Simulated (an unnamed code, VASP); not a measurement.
**GaN: VASP beside the unnamed code**

Wanted: the spread between two codes on one cell, functional and k mesh. The cell is taken from a series of runs on this material, whose earlier steps may have relaxed, scaled, displaced or heated it; both programs get it as it stands.

Program: the unnamed code. Level of theory: plane waves, with VASP 6.6.1 beside it; LDA. Results are calculated unless marked as measured.

## (1) The structure

The structure is cubic, space group Fm-3m (No. 225). Conventional cell: a = 4.184 Å, b = 4.184 Å, c = 4.184 Å, α = 90.00°, β = 90.00°, γ = 90.00°. Nearest to Ga lie 6 N at 2.09 Å. Nearest to N lie 6 Ga at 2.09 Å. Farther neighbours and most contacts between anions are not listed.

## (2) VASP: zone-centre phonons, LDA

Second derivatives magnify differences that forces hide, and they need a tight electronic threshold.

Lines of VASP's logs that name or quote its potential files are left out.

The input, INCAR:

```
SYSTEM = GaN
PREC = Accurate
ENCUT = 600
EDIFF = 1E-08
NELM = 120
ISMEAR = 0
SIGMA = 0.01
LREAL = .FALSE.
ALGO = Normal
GGA = PW92
NBANDS = 15
LORBIT = 11
LWAVE = .FALSE.
LCHARG = .FALSE.
ISIF = 2
IBRION = 8
LASPH = .TRUE.
GGA_COMPAT = .FALSE.
EFERMI = MIDGAP
KPAR = 2
```

The input, POSCAR:

```
GaN
1.0
   -2.0917516344      0.0000000000      2.0917516344
    0.0000000000      2.0917516344      2.0917516344
   -2.0917516344      2.0917516344      0.0000000000
Ga N
1 1
Direct
    0.0000000000      0.0000000000      0.0000000000
    0.5000000000      0.5000000000      0.5000000000
```

The input, KPOINTS:

```
Automatic mesh
0
Gamma
12 12 12
0 0 0
```

PAW data sets: Ga_d and N (LDA family, release 64).

The run is started by

```
mpirun -np 2 vasp_std
```

Log:

```text
[banner, memory and clock lines left out]
running    2 mpi-ranks, on    1 nodes
 distrk:  each k-point on    1 cores,    2 groups
 distr:  one band on    1 cores,    1 groups

 POSCAR found type information on POSCAR GaN
 POSCAR found :  2 types and       2 ions
|                                                                             |
|               ----> ADVICE to this user running VASP <----                  |
|                                                                             |
|     You enforced a specific xc type in the INCAR file but a different       |
|     [... a line on the potential file left out ...]
|     I HOPE YOU KNOW WHAT YOU ARE DOING!                                     |
|                                                                             |

 LDA part: xc-table for (Slater(with rela. corr.)+PW92), standard interpolation
 POSCAR, INCAR and KPOINTS ok, starting setup
 FFT: planning ... GRIDC
 FFT: planning ... GRID_SOFT
 FFT: planning ... GRID
 WAVECAR not read
 entering main loop
       N       E                     dE             d eps       ncg     rms          rms(c)
DAV:   1     0.775202163482E+02    0.77520E+02   -0.10306E+04  2504   0.246E+03
DAV:   2    -0.102268877945E+02   -0.87747E+02   -0.81497E+02  2489   0.342E+02
DAV:   3    -0.149147331695E+02   -0.46878E+01   -0.46666E+01  2433   0.679E+01
DAV:   4    -0.149559095918E+02   -0.41176E-01   -0.41171E-01  2636   0.653E+00
DAV:   5    -0.149563751385E+02   -0.46555E-03   -0.46554E-03  2665   0.672E-01    0.726E+00
DAV:   6    -0.131467659423E+02    0.18096E+01   -0.46238E+00  3042   0.444E+01    0.238E+00
DAV:   7    -0.131158774945E+02    0.30888E-01   -0.19438E-01  2482   0.518E+00    0.148E+00
DAV:   8    -0.130908970149E+02    0.24980E-01   -0.38464E-02  2611   0.221E+00    0.451E-01
DAV:   9    -0.130896002748E+02    0.12967E-02   -0.58046E-03  2592   0.180E+00    0.107E-01
DAV:  10    -0.130894900592E+02    0.11022E-03   -0.51807E-04  2546   0.286E-01    0.115E-02
DAV:  11    -0.130894879017E+02    0.21575E-05   -0.26479E-05  2640   0.542E-02    0.999E-03
DAV:  12    -0.130894879295E+02   -0.27839E-07   -0.10628E-06  2650   0.178E-02    0.318E-03
DAV:  13    -0.130894879153E+02    0.14258E-07   -0.59488E-08  2517   0.248E-03    0.131E-03
DAV:  14    -0.130894879140E+02    0.12401E-08   -0.99565E-09  1661   0.873E-04
   1 F= -.13089488E+02 E0= -.13089488E+02  d E =0.000000E+00
 Linear response reoptimize wavefunctions to high precision
DAV:   1    -0.130894879146E+02   -0.55388E-09   -0.50513E-10  1556   0.289E-04
DAV:   2    -0.130894879146E+02    0.18190E-11   -0.91919E-11  1304   0.103E-04
 Linear response DOF=           2
 Linear response progress:
  Degree of freedom:   1/  2
       N       E                     dE             d eps       ncg     rms          rms(c)
RMM:   1    -0.158804058392E+00   -0.15880E+00    0.37430E-01  6197   0.937E+00
RMM:   2    -0.158917359579E+00   -0.11330E-03   -0.25954E-02  9198   0.142E+00    0.512E-02
RMM:   3    -0.158973556267E+00   -0.56197E-04   -0.12180E-03  9244   0.313E-01    0.296E-02
RMM:   4    -0.158709971293E+00    0.26358E-03   -0.13161E-04  9860   0.971E-02    0.717E-03
RMM:   5    -0.158618594828E+00    0.91376E-04   -0.15399E-05  9977   0.298E-02    0.114E-03
RMM:   6    -0.158608053671E+00    0.10541E-04   -0.19994E-06 10000   0.998E-03    0.431E-04
RMM:   7    -0.158607548329E+00    0.50534E-06   -0.57284E-07 10307   0.350E-03    0.125E-04
RMM:   8    -0.158607463944E+00    0.84385E-07   -0.13809E-07 10372   0.129E-03    0.437E-05
RMM:   9    -0.158607512612E+00   -0.48668E-07   -0.36810E-08  9884   0.509E-04    0.147E-05
RMM:  10    -0.158607511276E+00    0.13358E-08   -0.50286E-09 10355   0.213E-04    0.953E-06
 first order change of Fermi-energy   0.16177E-03
 force on displaced ion       1 direction 1 :  -2.996   0.000   0.000
 Linear response progress:
  Degree of freedom:   2/  2
       N       E                     dE             d eps       ncg     rms          rms(c)
RMM:   1    -0.229840062902E+00   -0.22984E+00    0.11134E-01 10872   0.327E+00
RMM:   2    -0.225865576504E+00    0.39745E-02   -0.60032E-03  8517   0.794E-01    0.143E-01
RMM:   3    -0.226882918184E+00   -0.10173E-02   -0.10698E-03  9033   0.271E-01    0.714E-02
RMM:   4    -0.228202841067E+00   -0.13199E-02   -0.33017E-04  9062   0.126E-01    0.185E-02
RMM:   5    -0.228310428195E+00   -0.10759E-03   -0.10251E-05  9474   0.289E-02    0.623E-03
RMM:   6    -0.228258231868E+00    0.52196E-04   -0.57218E-07  9289   0.716E-03    0.104E-03
RMM:   7    -0.228252541564E+00    0.56903E-05   -0.38770E-08  9520   0.182E-03    0.149E-04
RMM:   8    -0.228253932281E+00   -0.13907E-05   -0.25287E-09  9117   0.459E-04    0.731E-05
RMM:   9    -0.228252984148E+00    0.94813E-06   -0.59762E-10  9410   0.158E-04    0.501E-06
RMM:  10    -0.228252986350E+00   -0.22022E-08   -0.44109E-11  9553   0.496E-05    0.207E-06
 first order change of Fermi-energy  -0.11688E-02
 force on displaced ion       2 direction 1 :  -2.998   0.000   0.000
 Linear response finished
```

OUTCAR, selected parts (step 2):

```text
ion  position               nearest neighbor table
   1  0.000  0.000  0.000-   2 2.09   2 2.09   2 2.09   2 2.09   2 2.09   2 2.09
   2  0.500  0.500  0.500-   1 2.09   1 2.09   1 2.09   1 2.09   1 2.09   1 2.09

  LATTYP: Found a face centered cubic cell.
 ALAT       =     4.1835032688

 Subroutine GETGRP returns: Found 48 space group operations
 (whereof 48 operations were pure point group operations)

The static configuration has the point symmetry O_h .

 Found     72 irreducible k-points:

   k-points           NKPTS =     72   k-points in BZ     NKDIM =     72   number of bands    NBANDS=     15

   dimension x,y,z NGX =    24 NGY =   24 NGZ =   24
   dimension x,y,z NGXF=    48 NGYF=   48 NGZF=   48

   ENCUT  =  600.0 eV  44.10 Ry    6.64 a.u.   5.91  5.91  5.91*2*pi/ulx,y,z

   NELECT =      18.0000    total number of electrons

 k-points in reciprocal lattice and weights: Automatic mesh
   0.00000000  0.00000000  0.00000000       0.001
   0.08333333  0.00000000  0.00000000       0.005
   0.16666667  0.00000000  0.00000000       0.005
   0.25000000  0.00000000  0.00000000       0.005
   0.33333333  0.00000000  0.00000000       0.005
   0.41666667  0.00000000  0.00000000       0.005
   0.50000000  0.00000000  0.00000000       0.002
   0.08333333  0.08333333  0.00000000       0.003
   0.16666667  0.08333333  0.00000000       0.014
[...]
-0.33333333  0.50000000  0.16666667       0.007
  -0.25000000  0.50000000  0.25000000       0.003

 average (electrostatic) potential at core
       1 -62.4809       2 -59.1141

  Total        0.0671199      0.0671199      0.0671199     -0.0000000      0.0000000     -0.0000000
  in kB        5.8749167      5.8749167      5.8749167     -0.0000000      0.0000000     -0.0000000
  external PRESSURE =       5.8749167 kB  Pullay stress =       0.0000000 kB

  energy-cutoff  :      600.00
  volume of cell :       18.30
      direct lattice vectors                 reciprocal lattice vectors
    -2.091751634  0.000000000  2.091751634    -0.239034115 -0.239034115  0.239034115
     0.000000000  2.091751634  2.091751634     0.239034115  0.239034115  0.239034115
    -2.091751634  2.091751634  0.000000000    -0.239034115  0.239034115 -0.239034115

 POSITION                                       TOTAL-FORCE (eV/Angst)
 -----------------------------------------------------------------------------------
      0.00000      0.00000      0.00000         0.000000      0.000000      0.000000
     -2.09175      2.09175      2.09175         0.000000      0.000000      0.000000
 -----------------------------------------------------------------------------------
    total drift:                                0.000000      0.000000     -0.000000

 Eigenvectors and eigenvalues of the dynamical matrix
 ----------------------------------------------------

   1 f  =    7.927015 THz    49.806904 2PiTHz  264.416757 cm-1    32.783485 meV
             X         Y         Z           dx          dy          dz
      0.000000  0.000000  0.000000     0.000000   -0.408806   -0.000000
     -2.091752  2.091752  2.091752    -0.000000    0.912621   -0.000000

   2 f  =    7.927015 THz    49.806904 2PiTHz  264.416757 cm-1    32.783485 meV
             X         Y         Z           dx          dy          dz
      0.000000  0.000000  0.000000     0.000000    0.000000   -0.408806
     -2.091752  2.091752  2.091752     0.000000    0.000000    0.912621

   3 f  =    7.927015 THz    49.806904 2PiTHz  264.416757 cm-1    32.783485 meV
             X         Y         Z           dx          dy          dz
      0.000000  0.000000  0.000000    -0.408806    0.000000   -0.000000
     -2.091752  2.091752  2.091752     0.912621    0.000000   -0.000000

   4 f/i=    0.001119 THz     0.007033 2PiTHz    0.037339 cm-1     0.004629 meV
             X         Y         Z           dx          dy          dz
      0.000000  0.000000  0.000000     0.665758   -0.592736    0.195721
     -2.091752  2.091752  2.091752     0.298225   -0.265515    0.087673

   5 f/i=    0.001119 THz     0.007033 2PiTHz    0.037339 cm-1     0.004629 meV
             X         Y         Z           dx          dy          dz
      0.000000  0.000000  0.000000    -0.624201   -0.630315    0.214367
     -2.091752  2.091752  2.091752    -0.279609   -0.282348    0.096025

   6 f/i=    0.001119 THz     0.007033 2PiTHz    0.037339 cm-1     0.004629 meV
             X         Y         Z           dx          dy          dz
      0.000000  0.000000  0.000000     0.004051    0.290248    0.865227
     -2.091752  2.091752  2.091752     0.001815    0.130016    0.387576

 ELASTIC MODULI CONTR FROM IONIC RELAXATION (kBar)
 Direction    XX          YY          ZZ          XY          YZ          ZX
 --------------------------------------------------------------------------------
 XX           0.0000      0.0000      0.0000      0.0000      0.0000      0.0000
 YY           0.0000      0.0000      0.0000      0.0000      0.0000      0.0000
 ZZ           0.0000      0.0000      0.0000      0.0000      0.0000      0.0000
 XY           0.0000      0.0000      0.0000      0.0000      0.0000      0.0000
 YZ           0.0000      0.0000      0.0000      0.0000      0.0000      0.0000
 ZX           0.0000      0.0000      0.0000      0.0000      0.0000      0.0000
 --------------------------------------------------------------------------------
```

## (3) the unnamed code: zone-centre phonons, LDA

Unnamed-code runs on norm-conserving files, of PseudoDojo where its log says so.

The same cell, functional (in two slightly different forms) and mesh now go to the unnamed code, which takes its cutoff from its data sets.

The input, input.yaml:

```yaml
crystal:
  lattice:
    - [-2.0917516344, 0.0, 2.0917516344]
    - [0.0, 2.0917516344, 2.0917516344]
    - [-2.0917516344, 2.0917516344, 0.0]
  atoms:
    - { symbol: Ga, position: [0.0, 0.0, 0.0] }
    - { symbol: "N", position: [0.5, 0.5, 0.5] }
kpoints:
  mp_grid: { grid: [12, 12, 12] }
hamiltonian:
  xc: lda
  pseudopotentials: { kind: nc, accuracy: standard }
scf:
  occupations: { method: fixed }
output:
  eigenvalues: true
phonons:
  method: dfpt
```

The run is started by

```
dft run input.yaml --threads 4 --pin off --max-ram 8192MiB --backend cpu --events-out ev --progress --plain --runs-dir out
```

Log:

```text
Engine: dft, aarch64-unknown-linux-gnu
Pseudopotentials: kind: nc
Pseudopotential: Ga, nc, valence charge 13, recommended cutoff 1088.45545 eV (normal), Ga.nc.paw (PseudoDojo's, or run here from an input of PseudoDojo's; its table is named by hamiltonian.pseudopotentials.accuracy)
Pseudopotential: N, nc, valence charge 5, recommended cutoff 1142.878222 eV (normal), N.nc.paw (PseudoDojo's, or run here from an input of PseudoDojo's; its table is named by hamiltonian.pseudopotentials.accuracy)
Functional definition: SPW92
  exchange = slater_x
  correlation = pw_c
Crystal: 2 atoms, lattice volume = 18.305 Å³
Basis set: ecut = 1142.878222 eV, 1639 PW (Γ), exchange–correlation on 72×72×72 points (8 copies of the dense FFT grid, shifted against one another)
Bands: 13, of which v1, the nominal top of the filled ones, is band 9 counted from 1 (8 counted from 0)
Symmetry: 48 space group operations
k-points: 163 of 1728 (irreducible under 8 space group operations, time reversal used)
Non-local potential: Ga, projectors of the file, l = 0: 2, l = 1: 2, l = 2: 2
Non-local potential: N, projectors of the file, l = 0: 2, l = 1: 2
Initial density: superposition of atomic densities (chi_scale 0.1, normalization cell, long waves kept (reshape's long-wave potential 0.00 eV rms))
Initial wavefunctions: pseudopotential atomic-orbital guess
Functional: x = slater, c = lda
SCF iter   1: F=—  HF=-2360.815004 eV  |F-HF|=—  |Δ(HF+E_count)|=         —  Δρ=9.19e-2  dr2=1.50e0  ethr=3.10e-3  ⟨swp⟩=4.7  Hψ=10248  notcnv=0  defer=287
preconditioner: auto → none  [insulator: Δε(μ)=1.754 eV  Ē_g=19.552 eV  n_scr=8 (ndim 8)  ℏωp=36.8 eV  f_vac=0.000  ε∞_Penn≈4.5]
SCF iter   2: F=—  HF=-2360.451247 eV  |F-HF|=—  |Δ(HF+E_count)|=   3.64e-1  Δρ=4.89e-2  dr2=2.47e-1  ethr=3.10e-3  ⟨swp⟩=2.1  Hψ=4369  notcnv=0  defer=243
SCF iter   3: F=—  HF=-2360.383862 eV  |F-HF|=—  |Δ(HF+E_count)|=   6.74e-2  Δρ=1.59e-2  dr2=1.89e-2  ethr=1.37e-3  ⟨swp⟩=2.1  Hψ=3070  notcnv=0  defer=319
SCF iter   4: F=—  HF=-2360.380271 eV  |F-HF|=—  |Δ(HF+E_count)|=   3.59e-3  Δρ=2.30e-3  dr2=3.32e-4  ethr=1.05e-4  ⟨swp⟩=2.0  Hψ=2601  notcnv=0  defer=320
SCF iter   5: F=—  HF=-2360.380252 eV  |F-HF|=—  |Δ(HF+E_count)|=   1.95e-5  Δρ=2.43e-4  dr2=2.41e-6  ethr=1.84e-6  ⟨swp⟩=2.5  Hψ=3446  notcnv=0  defer=318
SCF iter   6: F=—  HF=-2360.380251 eV  |F-HF|=—  |Δ(HF+E_count)|=   7.32e-7  Δρ=6.73e-5  dr2=3.15e-7  ethr=1.34e-8  ⟨swp⟩=2.1  Hψ=3454  notcnv=0  defer=42
SCF iter   7: F=—  HF=-2360.380249 eV  |F-HF|=—  |Δ(HF+E_count)|=   2.42e-6  Δρ=9.91e-6  dr2=7.19e-9  ethr=1.75e-9  ⟨swp⟩=2.6  Hψ=3703  notcnv=0
SCF iter   8: F=-2360.380249 eV  HF=-2360.380249 eV  |F-HF|=3.91e-11  |Δ(HF+E_count)|=   2.33e-9  Δρ=9.38e-7  dr2=5.83e-11  ethr=1.00e-12  ⟨swp⟩=6.2  Hψ=14381  notcnv=0
SCF 1 converged in 8 iterations: F = -2360.380249 eV  dr2 = 5.83e-11
DFPT response loops at Γ: preconditioner auto → none (the input reference at scf.mixing.eps_inf says where Resta's filter doesn't serve); β = 0.50; Broyden in place of MSR1
SCF converged after 8 iterations
Free energy (F): -2360.380249 eV
Harris-Foulkes:  -2360.380249 eV  (|F-HF|=3.91e-11)
Internal energy: -2360.380249 eV  (E = F + TS)
E sigma→0 (E₀):  -2360.380249 eV
Fermi energy:    14.577189 eV
--- Per-component energies (eV) ---
  E_band       = 70.223104
  E_kinetic    = 1911.716923
  E_local      = -1248.644382  (includes V_loc(G=0)·N_el)
  E_nonlocal   = -1075.171885
  E_hartree    = 471.770511
  E_xc         = -645.475881
  E_vxc        = -461.218417  (∫ρ·V_xc dr)
  E_ewald      = -1774.575534
  E_smearing   = -0.000000  (= −TS)
  E_closure    = 0.000000  (closes the sum)
  Σ components = -2360.380249   (vs F -2360.380249, Δ=0.00e0)
--- Band table (eV; the first three rows and the last of 163) ---
  k-point 0: bands = [... 5 lower, 0.4506, 14.0194, 14.0194, 14.0194, 17.2283, 29.3705, 29.3705, 29.3705]
  k-point 1: bands = [... 5 lower, 0.4398, 13.1797, 14.0367, 14.0367, 17.9013, 27.3756, 28.8269, 28.8269]
  k-point 2: bands = [... 5 lower, 0.4356, 11.5417, 14.0890, 14.0890, 18.9880, 25.4505, 27.4091, 27.4091]
  k-point 162: bands = [... 5 lower, 3.7124, 7.1664, 11.3904, 11.3904, 15.1734, 22.3999, 26.6498, 29.2279]
--- Phonons (Γ-DFPT): 2 representative perturbations + reference, on 163 of 1728 k-points (Σ response iterations 6) ---
  k mesh reduced under 8 symmetry operations, with k and −k counted as one. Each operation leaves every solved perturbation unchanged. A smaller set is not used because it would not reduce the number of displacements times k-points to solve
  ASR residual: 8.073e-4 → 0.000e0 eV/Å²; symmetrization residual: 1.704e-6 eV/Å²
  ASR residual per site (eV/Å²): 8.07e-4 7.86e-4
  Γ frequencies (cm⁻¹): 0.00 0.00 0.00 245.07 245.07 245.07
  non-analytic LO–TO correction: not included (Born effective charges unavailable; polar crystals: no LO–TO splitting at Γ)
```

It took 8.1 s on 4 threads of Arm Neoverse V2, shared host; peak memory 0.62 GiB.

## (4) Differences

Known differences besides the potentials themselves: fixed occupations in the unnamed code, narrow Gaussian smearing in VASP; the cutoff is 1142.88 eV in the unnamed code and 600 eV in VASP; VASP's log shows a relativistic correction to its local exchange, the unnamed code's none. Total energies have different zeros and are not compared.

The two programs side by side:

| quantity | unnamed code | VASP | difference |
| --- | --- | --- | --- |
| optical mode 1 to 3 (cm⁻¹) | 245.1 | 264.4 | -7.32 % |

Modes are paired by rising frequency, not by their patterns, so a pair may set unlike modes beside each other; they are those without the splitting of longitudinal modes.

## (5) Outcome

| Item | Value |
| --- | --- |
| r.m.s. difference of the optical zone-centre modes, each program's sorted by frequency (zone-centre phonons, LDA) | 19 cm⁻¹ |
| difference in optical mode 1 to 3 (zone-centre phonons, LDA) | -7.3 % |

**Reading.** The r.m.s. difference of the optical zone-centre modes, each program's sorted by frequency is 19 cm⁻¹ (zone-centre phonons, LDA). Among the rows given in per cent, the largest difference of the zone-centre phonons, LDA pair is in optical mode 1 to 3, -7.3 %. What causes the difference of the zone-centre phonons, LDA pair stays open here. Such differences can come from data sets, numerical settings and the points named under the comparisons, not from the functional's error against experiment.

[Lines on the potential files, build, host, timing and source positions are cut from VASP's logs without a mark.]

[Logs are printed without paths, hosts, clocks, repeated set-up lines and the standing remarks that a program may print on its own settings, such as how far it seeks lower states.]

[Hosts, paths, dates, database ids (printed as entryN), source tags and the programs' standing remarks are cut or masked in the printed files.]

[VASP runs that did not converge can be left out without a line of their own.]
